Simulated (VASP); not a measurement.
# ZrHg (P4/mmm) in VASP: single point with PBEsol

Aim: the single point of ZrHg with PBEsol.

All numbers are computed with VASP 6.6.1; they aren't measurements. Logs are shortened: lines on timing, memory, paths and dates and some standing lists are left out, and cuts for length are marked.

### 1 The cell of the first run

It takes space group P4/mmm (No. 123, tetragonal). The conventional cell has a = 3.399 Å, b = 3.399 Å, c = 4.504 Å, α = 90.00°, β = 90.00°, γ = 90.00°. Zr (site symmetry 4/mmm) has 8 Hg at 3.29 Å and 4 Zr at 3.40 Å within 4.3 Å. Hg (site symmetry 4/mmm) has 8 Zr at 3.29 Å and 4 Hg at 3.40 Å within 4.3 Å.

### 2 Single point, PBEsol (strain +0.080 along x and y, +0.080 along z)

INCAR reads:

```
PREC     = Accurate       # precision mode
ENCUT    = 500            # plane-wave cutoff, eV
EDIFF    = 1E-6           # SCF threshold, eV
ISMEAR   = 0              # smearing method
SIGMA    = 0.15           # smearing width, eV
LREAL    = False          # projectors in reciprocal space
LASPH    = True           # aspherical terms in the spheres
NELM     = 120            # most SCF steps
ALGO     = Normal         # electronic algorithm
ISIF     = 2              # what is computed and relaxed
LWAVE    = False          # write WAVECAR
LCHARG   = False          # write CHGCAR
GGA      = PS             # functional
NBANDS   = 19             # bands
GGA_COMPAT= False
```

KPOINTS reads:

```
Automatic mesh
0
Gamma
  16 16 12
```

POSCAR reads:

```
ZrHg
1.0
    3.3987600000      0.0000000000      0.0000000000
    0.0000000000      3.3987600000      0.0000000000
    0.0000000000      0.0000000000      4.5036000000
Zr Hg
1 1
Direct
    0.5000000000      0.5000000000      0.5000000000
    0.0000000000      0.0000000000      0.0000000000
```

Potentials or basis: VASP PAW PBE potentials, release 64 (Zr_sv, Hg).

Launch:

```sh
> cat potpaw_PBE.64/Zr_sv/POTCAR potpaw_PBE.64/Hg/POTCAR > POTCAR
> mpirun -np 1 vasp_std > vasp.out
```

OUTCAR:

```text
PREC = Accurate
   ENCUT = 500
   EDIFF = 1E-6
   ISMEAR = 0
   LREAL = False
   LASPH = True
   NELM = 120
   ISIF = 2
   GGA = PS

 ion  position               nearest neighbor table
   1  0.500  0.500  0.500-   2 3.29   2 3.29   2 3.29   2 3.29   2 3.29   2 3.29   2 3.29   2 3.29

   2  0.000  0.000  0.000-   1 3.29   1 3.29   1 3.29   1 3.29   1 3.29   1 3.29   1 3.29   1 3.29

  LATTYP: Found a simple tetragonal cell.
 ALAT       =     3.3987600000
 C/A-ratio  =     1.3250714967

  Lattice vectors:

 A1 = (   3.3987600000,   0.0000000000,   0.0000000000)
 A2 = (   0.0000000000,   3.3987600000,   0.0000000000)
 A3 = (   0.0000000000,   0.0000000000,   4.5036000000)

Analysis of symmetry for initial positions (statically):
=====================================================================
 Subroutine PRICEL returns:
 Original cell was already a primitive cell.

 Routine SETGRP: Setting up the symmetry group for a
 simple tetragonal supercell.

 Subroutine GETGRP returns: Found 16 space group operations
 (whereof 16 operations were pure point group operations)
 out of a pool of 16 trial point group operations.

The static configuration has the point symmetry D_4h.

Analysis of symmetry for dynamics (positions and initial velocities):
=====================================================================
 Subroutine PRICEL returns:
 Original cell was already a primitive cell.

 Routine SETGRP: Setting up the symmetry group for a
 simple tetragonal supercell.

 Subroutine GETGRP returns: Found 16 space group operations
 (whereof 16 operations were pure point group operations)
 out of a pool of 16 trial point group operations.

The dynamic configuration has the point symmetry D_4h.

 Subroutine INISYM returns: Found 16 space group operations
 (whereof 16 operations are pure point group operations),
 and found     1 'primitive' translations

----------------------------------------------------------------------------------------

                                     Primitive cell

  volume of cell :      52.0236

  direct lattice vectors                    reciprocal lattice vectors
     3.398760000  0.000000000  0.000000000     0.294224953  0.000000000  0.000000000
     0.000000000  3.398760000  0.000000000     0.000000000  0.294224953  0.000000000
     0.000000000  0.000000000  4.503600000     0.000000000  0.000000000  0.222044587

  length of vectors
     3.398760000  3.398760000  4.503600000     0.294224953  0.294224953  0.222044587

  position of ions in fractional coordinates (direct lattice)
     0.500000000  0.500000000  0.500000000
     0.000000000  0.000000000  0.000000000

  ion indices of the primitive-cell ions
   primitive index   ion index
                 1           1
                 2           2

----------------------------------------------------------------------------------------

 KPOINTS: Automatic mesh

Automatic generation of k-mesh.
 Grid dimensions read from file:
 generate k-points for:   16   16   12

 Generating k-lattice:

  Cartesian coordinates                     Fractional coordinates (reciprocal lattice)
     0.018389060  0.000000000  0.000000000     0.062500000  0.000000000  0.000000000
     0.000000000  0.018389060  0.000000000     0.000000000  0.062500000  0.000000000
     0.000000000  0.000000000  0.018503716     0.000000000  0.000000000  0.083333333

  Length of vectors
     0.018389060  0.018389060  0.018503716

  Shift w.r.t. Gamma in fractional coordinates (k-lattice)
     0.000000000  0.000000000  0.000000000

 Subroutine IBZKPT returns following result:
 ===========================================

 Found    315 irreducible k-points:

 Following reciprocal coordinates:
            Coordinates               Weight
  0.000000  0.000000  0.000000      1.000000
  0.062500  0.000000  0.000000      4.000000
  0.125000  0.000000  0.000000      4.000000
  0.187500  0.000000  0.000000      4.000000
  0.250000  0.000000  0.000000      4.000000
  0.312500  0.000000  0.000000      4.000000
[... 16 lines left out ...]
  0.437500  0.125000  0.000000      8.000000
  0.500000  0.125000  0.000000      4.000000
 [... further k-points ...]
   k-points           NKPTS =    315   k-points in BZ     NKDIM =    315   number of bands    NBANDS=     19
   number of dos      NEDOS =    301   number of ions     NIONS =      2
   total plane-waves  NPLWV =  28224
   dimension x,y,z NGX =    28 NGY =   28 NGZ =   36
   dimension x,y,z NGXF=    56 NGYF=   56 NGZF=   72
   ions per type =               1   1
   NGX,Y,Z   is equivalent  to a cutoff of  13.70, 13.70, 13.29 a.u.
   NGXF,Y,Z  is equivalent  to a cutoff of  27.39, 27.39, 26.58 a.u.
 SYSTEM =  unknown system
   PREC   = accura    normal or accurate (medium, high low for compatibility)
   ISTART =      0    job   : 0-new  1-cont  2-samecut
   ICHARG =      2    charge: 1-file 2-atom 10-const
   ISPIN  =      1    spin polarized calculation?
   LNONCOLLINEAR =      F non collinear calculations
   LSORBIT =      F    spin-orbit coupling
   LASPH  =      T    aspherical Exc in radial PAW
   ENCUT  =  500.0 eV  36.75 Ry    6.06 a.u.   6.20  6.20  8.21*2*pi/ulx,y,z
   NELM   =    120;   NELMIN=  2; NELMDL= -5     # of ELM steps
   EDIFF  = 0.1E-05   stopping-criterion for ELM
   LREAL  =      F    real-space projection
   EDIFFG = 0.1E-04   stopping-criterion for IOM
   NSW    =      0    number of steps for IOM
   IBRION =     -1    ionic relax: 0-MD 1-quasi-New 2-CG
   NFREE  =      0    steps in history (QN), initial steepest desc. (CG)
   ISIF   =      2    stress and relaxation
   ISYM   =      2    0-nonsym 1-usesym 2-fastsym
   POTIM  = 0.5000    time-step for ionic-motion
   TEBEG  =    0.0;   TEEND  =   0.0 temperature during run
   PSTRESS=    0.0 pullay stress
   NELECT =      24.0000    total number of electrons
   NUPDOWN=      -1.0000    fix difference up-down
   EMIN   =  10.00;   EMAX   =-10.00  energy-range for DOS
   EFERMI =   0.00;   METHOD = LEGACY
   ISMEAR =     0;   SIGMA  =   0.15  broadening in eV -4-tet -1-fermi 0-gaus
   EFERMI_NEDOS =   21; number of points for ismear=-14 and -15
   IALGO  =     38    algorithm
   IMIX   =      4    mixing-type and parameters
     AMIX     =   0.40;   BMIX     =  1.00
     AMIX_MAG =   1.60;   BMIX_MAG =  1.00
  volume/ion in A,a.u.               =      26.01       175.54
  Fermi-wavevector in a.u.,A,eV,Ry     =   1.264964  2.390436 21.771158  1.600135
  Thomas-Fermi vector in A             =   2.398242
   LORBIT       =      0    0 simple, 1 ext, 2 COOP (PROOUT), +10 PAW based schemes
   GGA     = PS    functional components
   LHFCALC =     F    Hartree Fock is set to
   AEXX    =    0.0000 exact exchange contribution
   IVDW    =     0    specifies the selected vdW correction
   LEPSILON=     F    determine dielectric tensor
   LRPA    =     F    only Hartree local field effects (RPA)
 non-spin polarized calculation
 Gauss-broadening in eV      SIGMA  =   0.15
  energy-cutoff  :      500.00
  volume of cell :       52.02
 maximum number of plane-waves:      1344
 NGX is ok and might be reduce to    28
   NGX = 13   NGY = 13   NGZ = 17

 number of electron      24.0000001 magnetization

 Free energy of the ion-electron system (eV)
  ---------------------------------------------------
  ext. energy  EPLUGINS =         0.00000000
  ---------------------------------------------------
  free energy    TOTEN  =        -9.60015720 eV

  energy without entropy =       -9.56927709  energy(sigma->0) =       -9.58471715

 E-fermi :   4.8823     XC(G=0): -10.6675

 val. band max:        4.8814012438   @ k =   0.2500   0.0000   0.0833
 cond. band min:       4.8878505965   @ k =   0.3125   0.1250   0.0833
 fundamental gap:      0.0064493527
 Fermi energy:         4.8822967972

 k-point     1 :       0.0000    0.0000    0.0000
  band No.  band energies     occupation
      1     -44.5619      2.00000
      2     -22.6634      2.00000
      3     -22.3433      2.00000
      4     -22.3433      2.00000
      5      -2.6624      2.00000
      6      -2.3655      2.00000
[... 11 lines left out ...]
     18      11.6022      0.00000
     19      11.6022      0.00000

 k-point     2 :       0.0625    0.0000    0.0000
  band No.  band energies     occupation
      1     -44.5611      2.00000
      2     -22.6624      2.00000
      3     -22.3543      2.00000
      4     -22.3424      2.00000
      5      -2.6035      2.00000
      6      -2.3446      2.00000
[... 11 lines left out ...]
     18      11.7597      0.00000
     19      11.8339      0.00000

 k-point     3 :       0.1250    0.0000    0.0000
  band No.  band energies     occupation
      1     -44.5588      2.00000
      2     -22.6594      2.00000
      3     -22.3857      2.00000
      4     -22.3398      2.00000
      5      -2.4618      2.00000
      6      -2.2532      2.00000
[... 11 lines left out ...]
     18      12.0238      0.00000
     19      12.1841      0.00000

 k-point     4 :       0.1875    0.0000    0.0000
  band No.  band energies     occupation
      1     -44.5553      2.00000
      2     -22.6549      2.00000
      3     -22.4322      2.00000
      4     -22.3360      2.00000
      5      -2.3579      2.00000
      6      -2.0382      2.00000
[... 11 lines left out ...]
     18      12.0530      0.00000
     19      12.7915      0.00000

 k-point     5 :       0.2500    0.0000    0.0000
  band No.  band energies     occupation
      1     -44.5511      2.00000
      2     -22.6495      2.00000
      3     -22.4865      2.00000
      4     -22.3315      2.00000
      5      -2.2963      2.00000
      6      -1.9258      2.00000
[... 11 lines left out ...]
     18      11.9617      0.00000
     19      13.5238      0.00000
[... 334 lines left out ...]
      2     -22.6399      2.00000
      3     -22.5356      2.00000
      4     -22.3679      2.00000
      5      -2.0968      2.00000
      6      -1.9319      2.00000
[... 11 lines left out ...]
     18      11.1875      0.00000
     19      13.3454      0.00000

 k-point    22 :       0.3750    0.1250    0.0000
  band No.  band energies     occupation
      1     -44.5404      2.00000
      2     -22.6353      2.00000
      3     -22.5806      2.00000
      4     -22.3637      2.00000
      5      -2.0643      2.00000
      6      -1.9926      2.00000
[... 11 lines left out ...]
     18      11.5406      0.00000
     19      13.5278      0.00000

 k-point    23 :       0.4375    0.1250    0.0000
  band No.  band energies     occupation
      1     -44.5381      2.00000
      2     -22.6322      2.00000
      3     -22.6104      2.00000
      4     -22.3609      2.00000
      5      -2.0415      2.00000
      6      -2.0323      2.00000
[... 11 lines left out ...]
     18      12.3730      0.00000
     19      13.7204      0.00000

 k-point    24 :       0.5000    0.1250    0.0000
  band No.  band energies     occupation
      1     -44.5373      2.00000
      2     -22.6312      2.00000
      3     -22.6208      2.00000
      4     -22.3600      2.00000
      5      -2.0462      2.00000
      6      -2.0330      2.00000
[... 11 lines left out ...]
     18      13.1369      0.00000
     19      13.4125      0.00000

 [... further k-points ...]
[... 5 lines left out ...]
  --------------------------------------------------------------------------------------
  -------------------------------------------------------------------------------------
  Total       -5.0719495     -5.0719495     -5.1719633      0.0000000     -0.0000000      0.0000000
  in kB     -156.2013187   -156.2013187   -159.2814536      0.0000000     -0.0000000      0.0000000
  external PRESSURE =    -157.2280304 kB  Pullay stress =       0.0000000 kB

 VOLUME and BASIS-vectors are now :
 -----------------------------------------------------------------------------
  energy-cutoff  :      500.00
  volume of cell :       52.02
      direct lattice vectors                 reciprocal lattice vectors
     3.398760000  0.000000000  0.000000000     0.294224953  0.000000000  0.000000000
     0.000000000  3.398760000  0.000000000     0.000000000  0.294224953  0.000000000
     0.000000000  0.000000000  4.503600000     0.000000000  0.000000000  0.222044587

 POSITION                                       TOTAL-FORCE (eV/Angst)
 -----------------------------------------------------------------------------------
      1.69938      1.69938      2.25180         0.000000      0.000000      0.000000
      0.00000      0.00000      0.00000         0.000000      0.000000      0.000000
 -----------------------------------------------------------------------------------
    total drift:                                0.000000      0.000000      0.000000

  FREE ENERGIE OF THE ION-ELECTRON SYSTEM (eV)
  ---------------------------------------------------
  free  energy   TOTEN  =        -9.6001572008 eV

  energy  without entropy=       -9.5692770920  energy(sigma->0) =       -9.58471715
```

It took 2.4 min on 1 thread of Intel Xeon (Emerald Rapids), shared host; peak memory 0.42 GiB.

Results:

| Item | Value |
| --- | --- |
| Free energy | -9.6002 eV |
| Pressure | -15.7 GPa |
| Band gap on the k mesh | zero (bands 12 and 13 overlap by 1.36 eV) |

Levels at points of the mesh, in eV from the Fermi level:
```tsv
k point	band 10	band 11	band 12	band 13	band 14	band 15
(0.00, 0.00, 0.00)	-6.29	-0.59	-0.57	1.36	2.44	2.44
(0.50, 0.00, 0.00)	-3.76	-3.03	-0.89	-0.33	1.42	2.36
(0.50, 0.50, 0.00)	-2.81	0.49	0.49	1.15	1.15	1.22
(0.00, 0.00, 0.50)	-5.70	-3.88	-0.76	1.13	1.54	1.54
(0.50, 0.00, 0.50)	-4.01	-0.92	-0.51	-0.24	1.90	2.23
(0.50, 0.50, 0.50)	-1.92	-1.48	-1.48	-0.74	2.16	4.26
```

Caveat: the cell differs from its parent crystal (strain +0.080 along x and y, +0.080 along z); the cell stands under tension; the PAW data sets were made with another functional, which shifts forces and pressure a little; spin-orbit coupling is left out, which moves the levels of the heavy elements.
